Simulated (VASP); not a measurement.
# LiSi (Fd-3m) in VASP: notebook

The runs below take LiSi through single point, with PBEsol.

Everything below comes from runs of VASP 6.6.1. Logs are shortened: lines on timing, memory, paths and dates and some standing lists are left out, and cuts for length are marked.

### Step 1. The cell of the first run

The structure is cubic, space group Fd-3m (No. 227). The conventional cell has a = 6.221 Å, b = 6.221 Å, c = 6.221 Å, α = 90.00°, β = 90.00°, γ = 90.00°. Within 3.6 Å of Li (site symmetry -43m) lie 4 Li at 2.69 Å and 10 Si at 2.69 to 3.11 Å. Within 3.6 Å of Si (site symmetry -43m) lie 10 Li at 2.69 to 3.11 Å and 4 Si at 2.69 Å.

### Step 2. Single point, PBEsol

INCAR reads:

```
  PREC = Accurate
  ENCUT = 750
  EDIFF = 1E-6
  ISMEAR = -1
  SIGMA = 0.1
  LREAL = F
  LASPH = T
  NELM = 120
  ALGO = Normal
  ISIF = 2
  LWAVE = F
  LCHARG = F
  GGA = PS
  NBANDS = 15
  GGA_COMPAT = F
```

KPOINTS reads:

```
regular mesh
0
Gamma
  7 7 7
```

POSCAR reads:

```
LiSi
1.0
    0.0000000000      3.1106050000      3.1106050000
    3.1106050000      0.0000000000      3.1106050000
    3.1106050000      3.1106050000      0.0000000000
Li Si
2 2
Direct
    0.5000000000      0.5000000000      0.5000000000
    0.7500000000      0.7500000000      0.7500000000
    0.2500000000      0.2500000000      0.2500000000
    0.0000000000      0.0000000000      0.0000000000
```

Potentials or basis: VASP PAW PBE potentials, release 64 (Li_sv, Si).

The run is started by

```console
$ cat potpaw_PBE.64/Li_sv/POTCAR potpaw_PBE.64/Si/POTCAR > POTCAR
$ mpirun -np 1 vasp_std > vasp.out
```

OUTCAR:

```text
PREC = Accurate
   ENCUT = 750
   EDIFF = 1E-6
   ISMEAR = -1
   LREAL = F
   LASPH = T
   NELM = 120
   ISIF = 2
   GGA = PS

 ion  position               nearest neighbor table
   1  0.500  0.500  0.500-   3 2.69   3 2.69   3 2.69   3 2.69
   2  0.750  0.750  0.750-   4 2.69   4 2.69   4 2.69   4 2.69
   3  0.250  0.250  0.250-   1 2.69   4 2.69   4 2.69   4 2.69   4 2.69   1 2.69   1 2.69   1 2.69

   4  0.000  0.000  0.000-   2 2.69   3 2.69   2 2.69   2 2.69   2 2.69   3 2.69   3 2.69   3 2.69

  LATTYP: Found a face centered cubic cell.
 ALAT       =     6.2212100000

  Lattice vectors:

 A1 = (   0.0000000000,   3.1106050000,   3.1106050000)
 A2 = (   3.1106050000,   0.0000000000,   3.1106050000)
 A3 = (   3.1106050000,   3.1106050000,   0.0000000000)

Analysis of symmetry for initial positions (statically):
=====================================================================
 Subroutine PRICEL returns:
 Original cell was already a primitive cell.

 Routine SETGRP: Setting up the symmetry group for a
 face centered cubic supercell.

 Subroutine GETGRP returns: Found 48 space group operations
 (whereof 24 operations were pure point group operations)
 out of a pool of 48 trial point group operations.

The static configuration has the point symmetry T_d .
 The point group associated with its full space group is O_h .

Analysis of symmetry for dynamics (positions and initial velocities):
=====================================================================
 Subroutine PRICEL returns:
 Original cell was already a primitive cell.

 Routine SETGRP: Setting up the symmetry group for a
 face centered cubic supercell.

 Subroutine GETGRP returns: Found 48 space group operations
 (whereof 24 operations were pure point group operations)
 out of a pool of 48 trial point group operations.

The dynamic configuration has the point symmetry T_d .
 The point group associated with its full space group is O_h .

 Subroutine INISYM returns: Found 48 space group operations
 (whereof 24 operations are pure point group operations),
 and found     1 'primitive' translations

----------------------------------------------------------------------------------------

                                     Primitive cell

  volume of cell :      60.1956

  direct lattice vectors                    reciprocal lattice vectors
     0.000000000  3.110605000  3.110605000    -0.160740435  0.160740435  0.160740435
     3.110605000  0.000000000  3.110605000     0.160740435 -0.160740435  0.160740435
[... 97 lines left out ...]
   EMIN   =  10.00;   EMAX   =-10.00  energy-range for DOS
   EFERMI =   0.00;   METHOD = LEGACY
   ISMEAR =    -1;   SIGMA  =   0.10  broadening in eV -4-tet -1-fermi 0-gaus
   EFERMI_NEDOS =   21; number of points for ismear=-14 and -15
   IALGO  =     38    algorithm
   IMIX   =      4    mixing-type and parameters
     AMIX     =   0.40;   BMIX     =  1.00
     AMIX_MAG =   1.60;   BMIX_MAG =  1.00
  volume/ion in A,a.u.               =      15.05       101.55
  Fermi-wavevector in a.u.,A,eV,Ry     =   1.006768  1.902515 13.790612  1.013581
  Thomas-Fermi vector in A             =   2.139531
   LORBIT       =      0    0 simple, 1 ext, 2 COOP (PROOUT), +10 PAW based schemes
   GGA     = PS    functional components
   LHFCALC =     F    Hartree Fock is set to
   AEXX    =    0.0000 exact exchange contribution
   IVDW    =     0    specifies the selected vdW correction
   LEPSILON=     F    determine dielectric tensor
   LRPA    =     F    only Hartree local field effects (RPA)
 non-spin polarized calculation
  energy-cutoff  :      750.00
  volume of cell :       60.20
 maximum number of plane-waves:      2831
   NGX = 19   NGY = 19   NGZ = 19

 number of electron      13.9999995 magnetization

 Free energy of the ion-electron system (eV)
  ---------------------------------------------------
  ext. energy  EPLUGINS =         0.00000000
  ---------------------------------------------------
  free energy    TOTEN  =       -15.25872201 eV

  energy without entropy =      -15.17079858  energy(sigma->0) =      -15.21476030

 E-fermi :   5.7071     XC(G=0):  -9.5355

 val. band max:        5.6963084892   @ k =  -0.2857   0.4286   0.1429
 cond. band min:       5.8095587320   @ k =   0.4286   0.2857   0.0000
 fundamental gap:      0.1132502428
 Fermi energy:         5.7071059448

 k-point     1 :       0.0000    0.0000    0.0000
  band No.  band energies     occupation
      1     -40.1246      2.00000
      2     -40.0723      2.00000
      3      -5.3862      2.00000
      4       4.1236      2.00000
      5       4.3781      2.00000
      6       4.3781      2.00000
      7       4.3781      2.00000
      8       5.5064      1.76297
      9       5.5064      1.76297
     10       5.5064      1.76297
     11       9.8708      0.00000
     12       9.8708      0.00000
     13       9.8708      0.00000
     14      10.5030      0.00000
[... 329 lines left out ...]
      2     -40.0946      2.00000
      3      -2.9376      2.00000
      4      -2.0796      2.00000
      5       0.9881      2.00000
      6       1.6803      2.00000
      7       5.6963      1.05393
      8       7.1722      0.00000
      9       8.2273      0.00000
     10       8.3875      0.00000
     11      10.8119      0.00000
     12      11.1400      0.00000
     13      13.1383      0.00000
     14      13.3313      0.00000
     15      15.3177      0.00000

------------------------ aborting loop because EDIFF is reached ----------------------------------------

  FORCE on cell =-STRESS in cart. coord.  units (eV):
  Direction    XX          YY          ZZ          XY          YZ          ZX
  --------------------------------------------------------------------------------------
  -------------------------------------------------------------------------------------
  Total       -0.5357379     -0.5357379     -0.5357379     -0.0000000      0.0000000      0.0000000
  in kB      -14.2593045    -14.2593045    -14.2593045     -0.0000000      0.0000000      0.0000000
  external PRESSURE =     -14.2593045 kB  Pullay stress =       0.0000000 kB

 VOLUME and BASIS-vectors are now :
 -----------------------------------------------------------------------------
  energy-cutoff  :      750.00
  volume of cell :       60.20
      direct lattice vectors                 reciprocal lattice vectors
     0.000000000  3.110605000  3.110605000    -0.160740435  0.160740435  0.160740435
     3.110605000  0.000000000  3.110605000     0.160740435 -0.160740435  0.160740435
     3.110605000  3.110605000  0.000000000     0.160740435  0.160740435 -0.160740435

 POSITION                                       TOTAL-FORCE (eV/Angst)
 -----------------------------------------------------------------------------------
      3.11061      3.11061      3.11061         0.000000      0.000000      0.000000
      4.66591      4.66591      4.66591        -0.000000     -0.000000     -0.000000
      1.55530      1.55530      1.55530         0.000000      0.000000      0.000000
      0.00000      0.00000      0.00000        -0.000000     -0.000000     -0.000000
 -----------------------------------------------------------------------------------
    total drift:                               -0.000000     -0.000000      0.000000

  FREE ENERGIE OF THE ION-ELECTRON SYSTEM (eV)
  ---------------------------------------------------
  free  energy   TOTEN  =       -15.2587220139 eV

  energy  without entropy=      -15.1707985819  energy(sigma->0) =      -15.21476030
```

Wall time 19 s (1 thread of Intel Xeon Platinum 8375C at 2.90GHz (Ice Lake), shared host); peak memory 0.23 GiB.

Results:

* Free energy: -15.2587 eV
* Pressure: -1.4 GPa
* Band gap on the k mesh: zero (band 7 reaches 5.83 eV, above the bottom of band 8 at 4.85 eV)

Caveat: the PAW data sets were made with another functional, which shifts forces and pressure a little.

### Step 3. Single point, PBEsol

This run uses another cell than the first one, of 15.65 Å³/atom, 1.040 times its volume.

INCAR reads:

```
SYSTEM = LiSi
PREC = Accurate ; ENCUT = 750
EDIFF = 1E-6 ; ISMEAR = -1
SIGMA = 0.1 ; LREAL = .FALSE.
LASPH = .TRUE. ; NELM = 120
ALGO = Normal ; ISIF = 2
LWAVE = .FALSE. ; LCHARG = .FALSE.
GGA = PS ; NBANDS = 15
GGA_COMPAT = .FALSE.
```

KPOINTS reads:

```
regular mesh
0
G
  7 7 7
  0 0 0
```

POSCAR reads:

```
LiSi
1.0
    0.0000000000      3.1515387073      3.1515387073
    3.1515387073      0.0000000000      3.1515387073
    3.1515387073      3.1515387073      0.0000000000
Li Si
2 2
Direct
    0.5000000000      0.5000000000      0.5000000000
    0.7500000000      0.7500000000      0.7500000000
    0.2500000000      0.2500000000      0.2500000000
    0.0000000000      0.0000000000      0.0000000000
```

Potentials or basis: VASP PAW PBE potentials, release 64 (Li_sv, Si).

The run is started by

```console
$ cat potpaw_PBE.64/Li_sv/POTCAR potpaw_PBE.64/Si/POTCAR > POTCAR
$ mpirun -np 1 vasp_std > vasp.out
```

Run time: 20 s. Hardware: 1 thread of Intel Xeon Platinum 8375C at 2.90GHz (Ice Lake), shared host; peak memory 0.23 GiB.

Results (log left out):

* Free energy: -15.2278 eV
* Pressure: -2.8 GPa
* Band gap on the k mesh: zero (band 7 reaches 5.45 eV, above the bottom of band 8 at 4.53 eV)

Levels at points of the mesh, in eV from the Fermi level:
```csv
k point,band 4,band 5,band 6,band 7,band 8,band 9,band 10,band 11
"(0.00, 0.00, 0.00)",-1.82,-1.26,-1.26,-1.26,-0.14,-0.14,-0.14,4.13
```

Caveat: the PAW data sets were made with another functional, which shifts forces and pressure a little.

[end of part 1 of 2]
